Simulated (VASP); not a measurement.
# TaCd (Pmma) in VASP: further runs

Runs on TaCd. Level: PBE. Tasks: single point.

Everything below comes from runs of VASP 6.6.1. Logs are shortened: lines on timing, memory, paths and dates and some standing lists are left out, and cuts for length are marked.

## (1) The cell of the first run

The structure is orthorhombic, space group Pmma (No. 51). Conventional cell: a = 4.961 Å, b = 3.284 Å, c = 5.065 Å, α = 90.00°, β = 90.00°, γ = 90.00°. Cd (site symmetry mm2) has 8 Ta at 3.02 to 3.04 Å and 6 Cd at 3.13 to 4.02 Å within 4.1 Å. Ta (site symmetry mm2) has 8 Cd at 3.02 to 3.04 Å and 6 Ta at 3.13 to 4.02 Å within 4.1 Å.

## (2) Single point, PBE (Au replaced by Ta, lengths x 1.073, strained)

Contents of INCAR:

```
  ALGO = Normal
  EDIFF = 1E-6
  ENCUT = 520
  GGA = PE
  ISIF = 2
  ISMEAR = 0
  LASPH = True
  LCHARG = False
  LREAL = False
  LWAVE = False
  NBANDS = 31
  NELM = 100
  PREC = Accurate
  SIGMA = 0.1
```

Contents of KPOINTS:

```
k-points
0
Gamma
  4 6 4
```

Contents of POSCAR:

```
TaCd
1.0
    4.9610904168      0.0000000000      0.0000000000
    0.0000000000      3.2841387710      0.0000000000
    0.0000000000      0.0000000000      5.0651124406
Cd Ta
2 2
Direct
    0.2500000000      0.0000000000      0.3120000000
    0.7500000000      0.0000000000      0.6880000000
    0.2500000000      0.5000000000      0.8120000000
    0.7500000000      0.5000000000      0.1880000000
```

Potentials or basis: VASP PAW PBE potentials, release 64 (Cd, Ta_pv).

Command:

```bash
cat potpaw_PBE.64/Cd/POTCAR potpaw_PBE.64/Ta_pv/POTCAR > POTCAR
mpirun -np 1 vasp_std > vasp.out
```

OUTCAR:

```text
EDIFF = 1E-6
   ENCUT = 520
   GGA = PE
   ISIF = 2
   ISMEAR = 0
   LASPH = True
   LREAL = False
   NELM = 100
   PREC = Accurate

 ion  position               nearest neighbor table
   1  0.250  0.000  0.312-   3 3.02   3 3.02   3 3.02   3 3.02   4 3.04   4 3.04   4 3.04   4 3.04
                             2 3.13   2 3.13
   2  0.750  0.000  0.688-   4 3.02   4 3.02   4 3.02   4 3.02   3 3.04   3 3.04   3 3.04   3 3.04
                             1 3.13   1 3.13
   3  0.250  0.500  0.812-   1 3.02   1 3.02   1 3.02   1 3.02   2 3.04   2 3.04   2 3.04   2 3.04
                             4 3.13   4 3.13
   4  0.750  0.500  0.188-   2 3.02   2 3.02   2 3.02   2 3.02   1 3.04   1 3.04   1 3.04   1 3.04
                             3 3.13   3 3.13

  LATTYP: Found a simple orthorhombic cell.
 ALAT       =     3.2841387710
 B/A-ratio  =     1.5106214331
 C/A-ratio  =     1.5422954978

  Lattice vectors:

 A1 = (   0.0000000000,  -3.2841387710,   0.0000000000)
 A2 = (   4.9610904168,   0.0000000000,   0.0000000000)
 A3 = (   0.0000000000,   0.0000000000,   5.0651124406)

Analysis of symmetry for initial positions (statically):
=====================================================================
 Subroutine PRICEL returns:
 Original cell was already a primitive cell.

 Routine SETGRP: Setting up the symmetry group for a
 simple orthorhombic supercell.

 Subroutine GETGRP returns: Found  8 space group operations
 (whereof  4 operations were pure point group operations)
 out of a pool of  8 trial point group operations.

The static configuration has the point symmetry C_2h.
 The point group associated with its full space group is D_2h.

Analysis of symmetry for dynamics (positions and initial velocities):
=====================================================================
 Subroutine PRICEL returns:
 Original cell was already a primitive cell.

 Routine SETGRP: Setting up the symmetry group for a
 simple orthorhombic supercell.

 Subroutine GETGRP returns: Found  8 space group operations
 (whereof  4 operations were pure point group operations)
 out of a pool of  8 trial point group operations.

The dynamic configuration has the point symmetry C_2h.
 The point group associated with its full space group is D_2h.

 Subroutine INISYM returns: Found  8 space group operations
 (whereof  4 operations are pure point group operations),
 and found     1 'primitive' translations

----------------------------------------------------------------------------------------

                                     Primitive cell

  volume of cell :      82.5254

  direct lattice vectors                    reciprocal lattice vectors
     4.961090417  0.000000000  0.000000000     0.201568590  0.000000000  0.000000000
     0.000000000  3.284138771  0.000000000     0.000000000  0.304493832  0.000000000
     0.000000000  0.000000000  5.065112441     0.000000000  0.000000000  0.197428983

  length of vectors
     4.961090417  3.284138771  5.065112441     0.201568590  0.304493832  0.197428983

  position of ions in fractional coordinates (direct lattice)
     0.250000000  0.000000000  0.312000000
     0.750000000  0.000000000  0.688000000
     0.250000000  0.500000000  0.812000000
     0.750000000  0.500000000  0.188000000

  ion indices of the primitive-cell ions
   primitive index   ion index
                 1           1
                 2           2
                 3           3
                 4           4

----------------------------------------------------------------------------------------

 KPOINTS: k-points

Automatic generation of k-mesh.
 Grid dimensions read from file:
 generate k-points for:    4    6    4

 Generating k-lattice:

  Cartesian coordinates                     Fractional coordinates (reciprocal lattice)
     0.050392147  0.000000000  0.000000000     0.250000000  0.000000000  0.000000000
     0.000000000  0.050748972  0.000000000     0.000000000  0.166666667  0.000000000
     0.000000000  0.000000000  0.049357246     0.000000000  0.000000000  0.250000000

  Length of vectors
     0.050392147  0.050748972  0.049357246

  Shift w.r.t. Gamma in fractional coordinates (k-lattice)
     0.000000000  0.000000000  0.000000000

 Subroutine IBZKPT returns following result:
 ===========================================

 Found     36 irreducible k-points:

 Following reciprocal coordinates:
            Coordinates               Weight
  0.000000  0.000000  0.000000      1.000000
  0.250000  0.000000  0.000000      2.000000
  0.500000  0.000000  0.000000      1.000000
  0.000000  0.166667  0.000000      2.000000
  0.250000  0.166667  0.000000      4.000000
  0.500000  0.166667  0.000000      2.000000
[... 16 lines left out ...]
  0.250000  0.500000  0.250000      4.000000
  0.500000  0.500000  0.250000      2.000000
 [... further k-points ...]
   k-points           NKPTS =     36   k-points in BZ     NKDIM =     36   number of bands    NBANDS=     31
   number of dos      NEDOS =    301   number of ions     NIONS =      4
   total plane-waves  NPLWV =  38400
   dimension x,y,z NGX =    40 NGY =   24 NGZ =   40
   dimension x,y,z NGXF=    80 NGYF=   48 NGZF=   80
   ions per type =               2   2
   NGX,Y,Z   is equivalent  to a cutoff of  13.40, 12.15, 13.13 a.u.
   NGXF,Y,Z  is equivalent  to a cutoff of  26.81, 24.30, 26.26 a.u.
 SYSTEM =  unknown system
   PREC   = accura    normal or accurate (medium, high low for compatibility)
   ISTART =      0    job   : 0-new  1-cont  2-samecut
   ICHARG =      2    charge: 1-file 2-atom 10-const
   ISPIN  =      1    spin polarized calculation?
   LNONCOLLINEAR =      F non collinear calculations
   LSORBIT =      F    spin-orbit coupling
   LASPH  =      T    aspherical Exc in radial PAW
   ENCUT  =  520.0 eV  38.22 Ry    6.18 a.u.   9.22  6.11  9.42*2*pi/ulx,y,z
   NELM   =    100;   NELMIN=  2; NELMDL= -5     # of ELM steps
   EDIFF  = 0.1E-05   stopping-criterion for ELM
   LREAL  =      F    real-space projection
   EDIFFG = 0.1E-04   stopping-criterion for IOM
   NSW    =      0    number of steps for IOM
   IBRION =     -1    ionic relax: 0-MD 1-quasi-New 2-CG
   NFREE  =      0    steps in history (QN), initial steepest desc. (CG)
   ISIF   =      2    stress and relaxation
   ISYM   =      2    0-nonsym 1-usesym 2-fastsym
   POTIM  = 0.5000    time-step for ionic-motion
   TEBEG  =    0.0;   TEEND  =   0.0 temperature during run
   PSTRESS=    0.0 pullay stress
   NELECT =      46.0000    total number of electrons
   NUPDOWN=      -1.0000    fix difference up-down
   EMIN   =  10.00;   EMAX   =-10.00  energy-range for DOS
   EFERMI =   0.00;   METHOD = LEGACY
   ISMEAR =     0;   SIGMA  =   0.10  broadening in eV -4-tet -1-fermi 0-gaus
   EFERMI_NEDOS =   21; number of points for ismear=-14 and -15
   IALGO  =     38    algorithm
   IMIX   =      4    mixing-type and parameters
     AMIX     =   0.40;   BMIX     =  1.00
     AMIX_MAG =   1.60;   BMIX_MAG =  1.00
  volume/ion in A,a.u.               =      20.63       139.23
  Fermi-wavevector in a.u.,A,eV,Ry     =   1.347302  2.546031 24.697594  1.815222
  Thomas-Fermi vector in A             =   2.475063
   LORBIT       =      0    0 simple, 1 ext, 2 COOP (PROOUT), +10 PAW based schemes
   GGA     = PE    functional components
   LHFCALC =     F    Hartree Fock is set to
   AEXX    =    0.0000 exact exchange contribution
   IVDW    =     0    specifies the selected vdW correction
   LEPSILON=     F    determine dielectric tensor
   LRPA    =     F    only Hartree local field effects (RPA)
 non-spin polarized calculation
 Gauss-broadening in eV      SIGMA  =   0.10
  energy-cutoff  :      520.00
  volume of cell :       82.53
 maximum number of plane-waves:      2260
 NGX is ok and might be reduce to    40
   NGX = 19   NGY = 13   NGZ = 19

 number of electron      46.0000000 magnetization

 Free energy of the ion-electron system (eV)
  ---------------------------------------------------
  ext. energy  EPLUGINS =         0.00000000
  ---------------------------------------------------
  free energy    TOTEN  =       -22.91714393 eV

  energy without entropy =      -22.90319990  energy(sigma->0) =      -22.91017191

 E-fermi :   3.8642     XC(G=0): -11.6475

 val. band max:        3.8413823039   @ k =   0.0000   0.5000   0.2500
 cond. band min:       3.8991298725   @ k =   0.5000   0.0000   0.5000
 fundamental gap:      0.0577475686
 Fermi energy:         3.8641594546

 k-point     1 :       0.0000    0.0000    0.0000
  band No.  band energies     occupation
      1     -30.9863      2.00000
      2     -30.9523      2.00000
      3     -30.8752      2.00000
      4     -30.7681      2.00000
      5     -30.7539      2.00000
      6     -30.7376      2.00000
[... 23 lines left out ...]
     30       6.8231      0.00000
     31       9.5024      0.00000

 k-point     2 :       0.2500    0.0000    0.0000
  band No.  band energies     occupation
      1     -30.9859      2.00000
      2     -30.9674      2.00000
      3     -30.8483      2.00000
      4     -30.7682      2.00000
      5     -30.7638      2.00000
      6     -30.7422      2.00000
[... 23 lines left out ...]
     30       6.9219      0.00000
     31       9.6879      0.00000

 k-point     3 :       0.5000    0.0000    0.0000
  band No.  band energies     occupation
      1     -30.9819      2.00000
      2     -30.9819      2.00000
      3     -30.8042      2.00000
      4     -30.8042      2.00000
      5     -30.7531      2.00000
      6     -30.7531      2.00000
[... 23 lines left out ...]
     30       6.5894      0.00000
     31       9.8355      0.00000

 k-point     4 :       0.0000    0.1667    0.0000
  band No.  band energies     occupation
      1     -30.9814      2.00000
      2     -30.9471      2.00000
      3     -30.8708      2.00000
      4     -30.8199      2.00000
      5     -30.7871      2.00000
      6     -30.7497      2.00000
[... 23 lines left out ...]
     30       7.5561      0.00000
     31       8.3744      0.00000

 k-point     5 :       0.2500    0.1667    0.0000
  band No.  band energies     occupation
      1     -30.9811      2.00000
      2     -30.9622      2.00000
      3     -30.8439      2.00000
      4     -30.8152      2.00000
      5     -30.7919      2.00000
      6     -30.7636      2.00000
[... 23 lines left out ...]
     30       8.0388      0.00000
     31       9.4321      0.00000
[... 542 lines left out ...]
     30       7.5987      0.00000
     31       9.1867      0.00000

 k-point    22 :       0.0000    0.5000    0.2500
  band No.  band energies     occupation
      1     -30.9707      2.00000
      2     -30.9606      2.00000
      3     -30.9336      2.00000
      4     -30.9282      2.00000
      5     -30.8632      2.00000
      6     -30.7406      2.00000
[... 23 lines left out ...]
     30       8.2926      0.00000
     31       8.7103      0.00000

 k-point    23 :       0.2500    0.5000    0.2500
  band No.  band energies     occupation
      1     -30.9661      2.00000
      2     -30.9649      2.00000
      3     -30.9483      2.00000
      4     -30.9387      2.00000
      5     -30.8287      2.00000
      6     -30.7494      2.00000
[... 23 lines left out ...]
     30       7.9534      0.00000
     31       8.3188      0.00000

 k-point    24 :       0.5000    0.5000    0.2500
  band No.  band energies     occupation
      1     -30.9663      2.00000
      2     -30.9663      2.00000
      3     -30.9514      2.00000
      4     -30.9514      2.00000
      5     -30.7798      2.00000
      6     -30.7798      2.00000
[... 23 lines left out ...]
     30       7.8610      0.00000
     31       9.3684      0.00000

 [... further k-points ...]
[... 5 lines left out ...]
  --------------------------------------------------------------------------------------
  -------------------------------------------------------------------------------------
  Total       -4.5249921     -6.0540027     -2.7118662      0.0000000      0.0000000     -0.0000000
  in kB      -87.8497787   -117.5345253    -52.6491180      0.0000000      0.0000000     -0.0000000
  external PRESSURE =     -86.0111407 kB  Pullay stress =       0.0000000 kB

 VOLUME and BASIS-vectors are now :
 -----------------------------------------------------------------------------
  energy-cutoff  :      520.00
  volume of cell :       82.53
      direct lattice vectors                 reciprocal lattice vectors
     4.961090417  0.000000000  0.000000000     0.201568590  0.000000000  0.000000000
     0.000000000  3.284138771  0.000000000     0.000000000  0.304493832  0.000000000
     0.000000000  0.000000000  5.065112441     0.000000000  0.000000000  0.197428983

 POSITION                                       TOTAL-FORCE (eV/Angst)
 -----------------------------------------------------------------------------------
      1.24027      0.00000      1.58032         0.000000     -0.000000     -0.063409
      3.72082      0.00000      3.48480         0.000000     -0.000000      0.063409
      1.24027      1.64207      4.11287        -0.000000      0.000000      1.138392
      3.72082      1.64207      0.95224        -0.000000     -0.000000     -1.138392
 -----------------------------------------------------------------------------------
    total drift:                               -0.000000     -0.000000      0.000000

  FREE ENERGIE OF THE ION-ELECTRON SYSTEM (eV)
  ---------------------------------------------------
  free  energy   TOTEN  =       -22.9171439335 eV

  energy  without entropy=      -22.9031998960  energy(sigma->0) =      -22.91017191
```

It took 52 s on 1 thread of Intel Xeon Platinum 8375C at 2.90GHz (Ice Lake), shared host; peak memory 0.23 GiB.

Results:

```
Free energy            : -22.9171 eV
Pressure               : -8.6 GPa
Largest force          : 1.138 eV/Å
Band gap on the k mesh : zero (bands 23 and 24 overlap by 0.84 eV)
```

Forces in eV/Å, atoms in the order of the input:
```
Cd   0.000  0.000 -0.063
Cd   0.000  0.000  0.063
Ta   0.000  0.000  1.138
Ta   0.000  0.000 -1.138
```

Stress tensor (GPa, compression positive):
```
 -8.78   0.00   0.00
  0.00 -11.75   0.00
  0.00   0.00  -5.26
```

Levels at points of the mesh, in eV from the Fermi level:
```tsv
k point	band 19	band 20	band 21	band 22	band 23	band 24	band 25	band 26	band 27	band 28
(0.00, 0.00, 0.00)	-1.64	-1.37	-1.28	-0.99	-0.67	1.63	1.80	1.90	2.52	2.86
(0.50, 0.00, 0.00)	-1.73	-1.73	-0.89	-0.89	-0.09	-0.09	1.45	1.45	2.40	2.40
(0.00, 0.50, 0.00)	-2.55	-2.31	-2.24	-0.74	-0.68	0.44	1.85	2.37	2.95	3.71
(0.50, 0.50, 0.00)	-2.63	-2.63	-1.72	-1.72	-0.34	-0.34	2.04	2.04	2.62	2.62
(0.00, 0.00, 0.50)	-2.14	-1.50	-1.49	-0.77	-0.74	0.30	1.46	1.48	1.65	2.78
(0.50, 0.00, 0.50)	-4.27	-4.27	-1.04	-1.04	0.03	0.03	0.81	0.81	2.66	2.66
(0.00, 0.50, 0.50)	-2.67	-2.55	-1.40	-0.84	-0.05	0.57	1.27	1.34	1.86	2.85
(0.50, 0.50, 0.50)	-1.18	-1.18	-0.89	-0.89	-0.48	-0.48	1.34	1.34	1.80	1.80
```

Caveat: the cell differs from its parent crystal (Au replaced by Ta, lengths x 1.073, strained); the cell stands under tension; spin-orbit coupling is left out, which moves the levels of the heavy elements; forces of over 1 eV/Å act on the atoms, so gaps and moduli don't describe the material at rest.

(Part 1 of 2 ends here.)
